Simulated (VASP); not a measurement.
# AgAu (P-6m2) in VASP: a series of runs

One crystal, AgAu, is run at these levels: PBEsol; tasks: single point, relaxation of cell and atoms.

Everything below comes from runs of VASP 6.6.1. Logs are shortened: lines on timing, memory, paths and dates and some standing lists are left out, and cuts for length are marked.

## 1. Starting point

The structure is hexagonal, space group P-6m2 (No. 187). Conventional cell: a = 2.870 Å, b = 2.870 Å, c = 4.718 Å, α = 90.00°, β = 90.00°, γ = 120.00°. Ag (site symmetry -6m2) has 6 Ag at 2.87 Å and 6 Au at 2.88 Å as nearest neighbours. Au (site symmetry -6m2) has 6 Au at 2.87 Å and 6 Ag at 2.88 Å as nearest neighbours.

The cell comes from a database or a generator and needn't be the stable form of this composition.

## 2. Single point, PBEsol

Input file INCAR:

```
PREC     = Accurate       # precision mode
ENCUT    = 520            # plane-wave cutoff, eV
EDIFF    = 1E-6           # SCF threshold, eV
ISMEAR   = 0              # smearing method
SIGMA    = 0.1            # smearing width, eV
LREAL    = False          # projectors in reciprocal space
LASPH    = True           # aspherical terms in the spheres
NELM     = 100            # most SCF steps
ALGO     = Normal         # electronic algorithm
ISIF     = 2              # what is computed and relaxed
LWAVE    = False          # write WAVECAR
LCHARG   = False          # write CHGCAR
GGA      = PS             # functional
NBANDS   = 18             # bands
```

Input file KPOINTS:

```
regular mesh
0
Gamma
  18 18 10
```

Input file POSCAR:

```
AgAu
1.0
    2.8702588620      0.0000000000      0.0000000000
   -1.4351294310      2.4857170899      0.0000000000
    0.0000000000      0.0000000000      4.7178584432
Ag Au
1 1
Direct
    0.0000000000      0.0000000000      0.5000000000
    0.6666666667      0.3333333333      0.0000000000
```

Potentials or basis: VASP PAW PBE potentials, release 64 (Ag, Au).

Run with:

```
> cat potpaw_PBE.64/Ag/POTCAR potpaw_PBE.64/Au/POTCAR > POTCAR
> mpirun -np 1 vasp_std > vasp.out
```

OUTCAR:

```text
PREC = Accurate
   ENCUT = 520
   EDIFF = 1E-6
   ISMEAR = 0
   LREAL = False
   LASPH = True
   NELM = 100
   ISIF = 2
   GGA = PS

 ion  position               nearest neighbor table
   1  0.000  0.000  0.500-   2 2.88   2 2.88   2 2.88   2 2.88   2 2.88   2 2.88
   2  0.667  0.333  0.000-   1 2.88   1 2.88   1 2.88   1 2.88   1 2.88   1 2.88

  LATTYP: Found a hexagonal cell.
 ALAT       =     2.8702588620
 C/A-ratio  =     1.6437048608

  Lattice vectors:

 A1 = (   2.8702588620,   0.0000000000,   0.0000000000)
 A2 = (  -1.4351294310,   2.4857170899,   0.0000000000)
 A3 = (   0.0000000000,   0.0000000000,   4.7178584432)

Analysis of symmetry for initial positions (statically):
=====================================================================
 Subroutine PRICEL returns:
 Original cell was already a primitive cell.

 Routine SETGRP: Setting up the symmetry group for a
 hexagonal supercell.

 Subroutine GETGRP returns: Found 12 space group operations
 (whereof 12 operations were pure point group operations)
 out of a pool of 24 trial point group operations.

The static configuration has the point symmetry D_3h.

Analysis of symmetry for dynamics (positions and initial velocities):
=====================================================================
 Subroutine PRICEL returns:
 Original cell was already a primitive cell.

 Routine SETGRP: Setting up the symmetry group for a
 hexagonal supercell.

 Subroutine GETGRP returns: Found 12 space group operations
 (whereof 12 operations were pure point group operations)
 out of a pool of 24 trial point group operations.

The dynamic configuration has the point symmetry D_3h.

 Subroutine INISYM returns: Found 12 space group operations
 (whereof 12 operations are pure point group operations),
 and found     1 'primitive' translations

----------------------------------------------------------------------------------------

                                     Primitive cell

  volume of cell :      33.6603

  direct lattice vectors                    reciprocal lattice vectors
     2.870258862  0.000000000  0.000000000     0.348400631  0.201149198  0.000000000
    -1.435129431  2.485717090  0.000000000     0.000000000  0.402298397  0.000000000
     0.000000000  0.000000000  4.717858443     0.000000000  0.000000000  0.211960577

  length of vectors
     2.870258862  2.870258862  4.717858443     0.402298397  0.402298397  0.211960577

  position of ions in fractional coordinates (direct lattice)
     0.000000000  0.000000000  0.500000000
     0.666666667  0.333333333  0.000000000

  ion indices of the primitive-cell ions
   primitive index   ion index
                 1           1
                 2           2

----------------------------------------------------------------------------------------

 KPOINTS: regular mesh

Automatic generation of k-mesh.
 Grid dimensions read from file:
 generate k-points for:   18   18   10

 Generating k-lattice:

  Cartesian coordinates                     Fractional coordinates (reciprocal lattice)
     0.019355591  0.011174955  0.000000000     0.055555556  0.000000000  0.000000000
     0.000000000  0.022349911  0.000000000     0.000000000  0.055555556  0.000000000
     0.000000000  0.000000000  0.021196058     0.000000000  0.000000000  0.100000000

  Length of vectors
     0.022349911  0.022349911  0.021196058

  Shift w.r.t. Gamma in fractional coordinates (k-lattice)
     0.000000000  0.000000000  0.000000000

 Subroutine IBZKPT returns following result:
 ===========================================

 Found    222 irreducible k-points:

 Following reciprocal coordinates:
            Coordinates               Weight
  0.000000  0.000000  0.000000      1.000000
  0.055556 -0.000000  0.000000      6.000000
  0.111111 -0.000000  0.000000      6.000000
  0.166667  0.000000  0.000000      6.000000
  0.222222 -0.000000  0.000000      6.000000
  0.277778  0.000000  0.000000      6.000000
[... 16 lines left out ...]
  0.333333  0.111111  0.000000     12.000000
  0.388889  0.111111  0.000000     12.000000
 [... further k-points ...]
   k-points           NKPTS =    222   k-points in BZ     NKDIM =    222   number of bands    NBANDS=     18
   number of dos      NEDOS =    301   number of ions     NIONS =      2
   total plane-waves  NPLWV =  20736
   dimension x,y,z NGX =    24 NGY =   24 NGZ =   36
   dimension x,y,z NGXF=    48 NGYF=   48 NGZF=   72
   ions per type =               1   1
   NGX,Y,Z   is equivalent  to a cutoff of  13.90, 13.90, 12.69 a.u.
   NGXF,Y,Z  is equivalent  to a cutoff of  27.80, 27.80, 25.37 a.u.
 SYSTEM =  unknown system
   PREC   = accura    normal or accurate (medium, high low for compatibility)
   ISTART =      0    job   : 0-new  1-cont  2-samecut
   ICHARG =      2    charge: 1-file 2-atom 10-const
   ISPIN  =      1    spin polarized calculation?
   LNONCOLLINEAR =      F non collinear calculations
   LSORBIT =      F    spin-orbit coupling
   LASPH  =      T    aspherical Exc in radial PAW
   ENCUT  =  520.0 eV  38.22 Ry    6.18 a.u.   5.34  5.34  8.77*2*pi/ulx,y,z
   NELM   =    100;   NELMIN=  2; NELMDL= -5     # of ELM steps
   EDIFF  = 0.1E-05   stopping-criterion for ELM
   LREAL  =      F    real-space projection
   EDIFFG = 0.1E-04   stopping-criterion for IOM
   NSW    =      0    number of steps for IOM
   IBRION =     -1    ionic relax: 0-MD 1-quasi-New 2-CG
   NFREE  =      0    steps in history (QN), initial steepest desc. (CG)
   ISIF   =      2    stress and relaxation
   ISYM   =      2    0-nonsym 1-usesym 2-fastsym
   POTIM  = 0.5000    time-step for ionic-motion
   TEBEG  =    0.0;   TEEND  =   0.0 temperature during run
   PSTRESS=    0.0 pullay stress
   NELECT =      22.0000    total number of electrons
   NUPDOWN=      -1.0000    fix difference up-down
   EMIN   =  10.00;   EMAX   =-10.00  energy-range for DOS
   EFERMI =   0.00;   METHOD = LEGACY
   ISMEAR =     0;   SIGMA  =   0.10  broadening in eV -4-tet -1-fermi 0-gaus
   EFERMI_NEDOS =   21; number of points for ismear=-14 and -15
   IALGO  =     38    algorithm
   IMIX   =      4    mixing-type and parameters
     AMIX     =   0.40;   BMIX     =  1.00
     AMIX_MAG =   1.60;   BMIX_MAG =  1.00
  volume/ion in A,a.u.               =      16.83       113.58
  Fermi-wavevector in a.u.,A,eV,Ry     =   1.420724  2.684780 27.462785  2.018458
  Thomas-Fermi vector in A             =   2.541609
   LORBIT       =      0    0 simple, 1 ext, 2 COOP (PROOUT), +10 PAW based schemes
   GGA     = PS    functional components
   LHFCALC =     F    Hartree Fock is set to
   AEXX    =    0.0000 exact exchange contribution
   IVDW    =     0    specifies the selected vdW correction
   LEPSILON=     F    determine dielectric tensor
   LRPA    =     F    only Hartree local field effects (RPA)
 non-spin polarized calculation
 Gauss-broadening in eV      SIGMA  =   0.10
  energy-cutoff  :      520.00
  volume of cell :       33.66
 maximum number of plane-waves:       935
 NGX is ok and might be reduce to    24
   NGX = 11   NGY = 11   NGZ = 17

 number of electron      21.9999999 magnetization

 Free energy of the ion-electron system (eV)
  ---------------------------------------------------
  ext. energy  EPLUGINS =         0.00000000
  ---------------------------------------------------
  free energy    TOTEN  =        -7.30502987 eV

  energy without entropy =       -7.30098055  energy(sigma->0) =       -7.30300521

 E-fermi :   8.8980     XC(G=0): -12.7254

 val. band max:        8.8970936636   @ k =   0.5000   0.0000   0.2000
 cond. band min:       8.9054621645   @ k =   0.1111   0.1111   0.2000
 fundamental gap:      0.0083685009
 Fermi energy:         8.8980478856

 k-point     1 :       0.0000    0.0000    0.0000
  band No.  band energies     occupation
      1      -0.2112      2.00000
      2       2.1174      2.00000
      3       4.1230      2.00000
      4       4.2271      2.00000
      5       4.2271      2.00000
      6       4.6112      2.00000
[... 10 lines left out ...]
     17      27.2958      0.00000
     18      27.2958      0.00000

 k-point     2 :       0.0556   -0.0000    0.0000
  band No.  band energies     occupation
      1      -0.1156      2.00000
      2       2.1805      2.00000
      3       4.0514      2.00000
      4       4.2773      2.00000
      5       4.2905      2.00000
      6       4.5857      2.00000
[... 10 lines left out ...]
     17      26.6778      0.00000
     18      27.2010      0.00000

 k-point     3 :       0.1111   -0.0000    0.0000
  band No.  band energies     occupation
      1       0.1644      2.00000
      2       2.3552      2.00000
      3       3.9245      2.00000
      4       4.3683      2.00000
      5       4.4225      2.00000
      6       4.5620      2.00000
[... 10 lines left out ...]
     17      26.0868      0.00000
     18      27.4931      0.00000

 k-point     4 :       0.1667    0.0000    0.0000
  band No.  band energies     occupation
      1       0.6046      2.00000
      2       2.5859      2.00000
      3       3.8025      2.00000
      4       4.3195      2.00000
      5       4.3831      2.00000
      6       4.6478      2.00000
[... 375 lines left out ...]
      4       3.9500      2.00000
      5       4.1935      2.00000
      6       4.4599      2.00000
[... 10 lines left out ...]
     17      22.7510      0.00000
     18      24.7631      0.00000

 k-point    23 :       0.3333    0.1111    0.0000
  band No.  band energies     occupation
      1       2.4565      2.00000
      2       2.7632      2.00000
      3       2.9399      2.00000
      4       4.1444      2.00000
      5       4.3381      2.00000
      6       4.6126      2.00000
[... 10 lines left out ...]
     17      21.6776      0.00000
     18      24.1957      0.00000

 k-point    24 :       0.3889    0.1111    0.0000
  band No.  band energies     occupation
      1       2.4240      2.00000
      2       2.7539      2.00000
      3       2.7991      2.00000
      4       4.1263      2.00000
      5       4.5103      2.00000
      6       4.6404      2.00000
[... 10 lines left out ...]
     17      20.7502      0.00000
     18      23.8581      0.00000

 [... further k-points ...]
[... 5 lines left out ...]
  --------------------------------------------------------------------------------------
  -------------------------------------------------------------------------------------
  Total       -0.0503824     -0.0503824     -0.0540892      0.0000000     -0.0000000      0.0000000
  in kB       -2.3981233     -2.3981233     -2.5745627      0.0000000     -0.0000000      0.0000000
  external PRESSURE =      -2.4569364 kB  Pullay stress =       0.0000000 kB

 VOLUME and BASIS-vectors are now :
 -----------------------------------------------------------------------------
  energy-cutoff  :      520.00
  volume of cell :       33.66
      direct lattice vectors                 reciprocal lattice vectors
     2.870258862  0.000000000  0.000000000     0.348400631  0.201149198  0.000000000
    -1.435129431  2.485717090  0.000000000     0.000000000  0.402298397  0.000000000
     0.000000000  0.000000000  4.717858443     0.000000000  0.000000000  0.211960577

 POSITION                                       TOTAL-FORCE (eV/Angst)
 -----------------------------------------------------------------------------------
      0.00000      0.00000      2.35893        -0.000000      0.000000      0.000000
      1.43513      0.82857      0.00000         0.000000      0.000000      0.000000
 -----------------------------------------------------------------------------------
    total drift:                               -0.000000      0.000000      0.000000

  FREE ENERGIE OF THE ION-ELECTRON SYSTEM (eV)
  ---------------------------------------------------
  free  energy   TOTEN  =        -7.3050298651 eV

  energy  without entropy=       -7.3009805525  energy(sigma->0) =       -7.30300521
```

Wall time 37 s (1 thread of Intel Xeon 6975P-C (Granite Rapids), shared host); peak memory 0.26 GiB.

What came out:

| Item | Value |
| --- | --- |
| Free energy | -7.3050 eV |
| Pressure | -0.2 GPa |
| Band gap on the k mesh | none (metal or under the smearing width) |

Levels at points of the mesh, in eV from the Fermi level:
| k point | band 9 | band 10 | band 11 | band 12 | band 13 | band 14 |
| --- | --- | --- | --- | --- | --- | --- |
| (0.00, 0.00, 0.00) | -3.92 | -2.49 | -2.49 | -0.79 | 3.39 | 14.97 |
| (0.50, 0.00, 0.00) | -2.32 | -1.74 | 0.14 | 1.59 | 6.35 | 7.22 |
| (0.00, 0.00, 0.50) | -3.25 | -3.25 | -2.68 | -2.68 | 10.81 | 11.52 |
| (0.50, 0.00, 0.50) | -2.54 | -1.73 | 0.45 | 0.64 | 3.66 | 5.15 |

Caveat: the PAW data sets were made with another functional, which shifts forces and pressure a little. Spin-orbit coupling is left out, which matters for the levels of Au.

## 3. Relaxation of cell and atoms, PBEsol

This run uses another cell than the first one, of 17.52 Å³/atom, 1.041 times its volume.

Input file INCAR:

```
ALGO     = Normal         # electronic algorithm
EDIFF    = 1E-6           # SCF threshold, eV
EDIFFG   = -0.005         # ionic threshold
ENCUT    = 600            # plane-wave cutoff, eV
GGA      = PS             # functional
IBRION   = 2              # ionic algorithm
ISIF     = 3              # what is computed and relaxed
ISMEAR   = 0              # smearing method
LASPH    = T              # aspherical terms in the spheres
LCHARG   = F              # write CHGCAR
LREAL    = F              # projectors in reciprocal space
LWAVE    = F              # write WAVECAR
NELM     = 100            # most SCF steps
NSW      = 100            # ionic steps
PREC     = Accurate       # precision mode
SIGMA    = 0.1            # smearing width, eV
```

Input file KPOINTS:

```
k-points
0
Gamma
  18 18 10
```

Input file POSCAR:

```
AgAu
1.0
    2.9351665953      0.0000000000      0.0000000000
   -1.4675832977      2.5419288359      0.0000000000
    0.0000000000      0.0000000000      4.6969050500
Ag Au
1 1
Direct
    0.0000000000      0.0000000000      0.5000000000
    0.6666666700      0.3333333300      0.0000000000
```

Potentials or basis: VASP PAW PBE potentials, release 64 (Ag, Au).

Run with:

```
> cat potpaw_PBE.64/Ag/POTCAR potpaw_PBE.64/Au/POTCAR > POTCAR
> mpirun -np 1 vasp_std > vasp.out
```

Wall time 3 min (1 thread of Intel Xeon 6975P-C (Granite Rapids), shared host); peak memory 0.31 GiB.

It converged, with:

```
Free energy                            : -7.3055 eV
Relaxed volume                         : 16.80 Å³/atom
Relaxed cell                           : a = 2.869 Å, b = 2.869 Å, c = 4.714 Å, α = 90.00°, β = 90.00°, γ = 120.00°
Space group after relaxing (to 0.05 Å) : P-6m2 (No. 187)
Energy gained by relaxing              : 14.7 meV/atom
Ionic steps                            : 8
Pressure after relaxing                : 0.0 GPa
Band gap on the k mesh                 : none (metal or under the smearing width)
```

The path:
| step | energy change (eV) | largest force (eV/Å) | pressure (GPa) | volume (Å³) |
| --- | --- | --- | --- | --- |
| 1 | 0.0000 | 0.0000 | -5.24 | 35.04 |
| 2 | 0.0014 | 0.0000 | 6.97 | 32.21 |
| 3 | -0.0263 | 0.0000 | 0.17 | 33.59 |
| 4 | -0.0263 | 0.0000 | 0.27 | 33.56 |
| 5 | -0.0287 | 0.0000 | 0.23 | 33.56 |
| 6 | -0.0294 | 0.0000 | 0.22 | 33.56 |
| 7 | -0.0294 | 0.0000 | -0.26 | 33.68 |
| 8 | -0.0295 | 0.0000 | -0.01 | 33.61 |

Final structure:
```xyz
2
Lattice="2.8691 0.0000 0.0000 -1.4346 2.4848 0.0000 0.0000 0.0000 4.7144" Properties=species:S:1:pos:R:3 pbc="T T T"
Ag    0.0000    0.0000    2.3572
Au    1.4346    0.8283    0.0000
```

Levels at points of the mesh, in eV from the Fermi level:
```tsv
k point	band 7	band 8	band 9	band 10	band 11	band 12	band 13	band 14	band 15
(0.00, 0.00, 0.00)	-4.29	-3.93	-3.93	-2.49	-2.49	-0.79	3.40	14.97	16.80
(0.50, 0.00, 0.00)	-3.75	-2.84	-2.32	-1.74	0.14	1.59	6.36	7.23	8.69
(0.00, 0.00, 0.50)	-4.64	-4.64	-3.25	-3.25	-2.68	-2.68	10.82	11.54	14.99
(0.50, 0.00, 0.50)	-2.95	-2.80	-2.54	-1.73	0.45	0.64	3.66	5.15	13.35
```

Caveat: the PAW data sets were made with another functional, which shifts forces and pressure a little. The run has no spin-orbit coupling, so splittings on Au are missing.
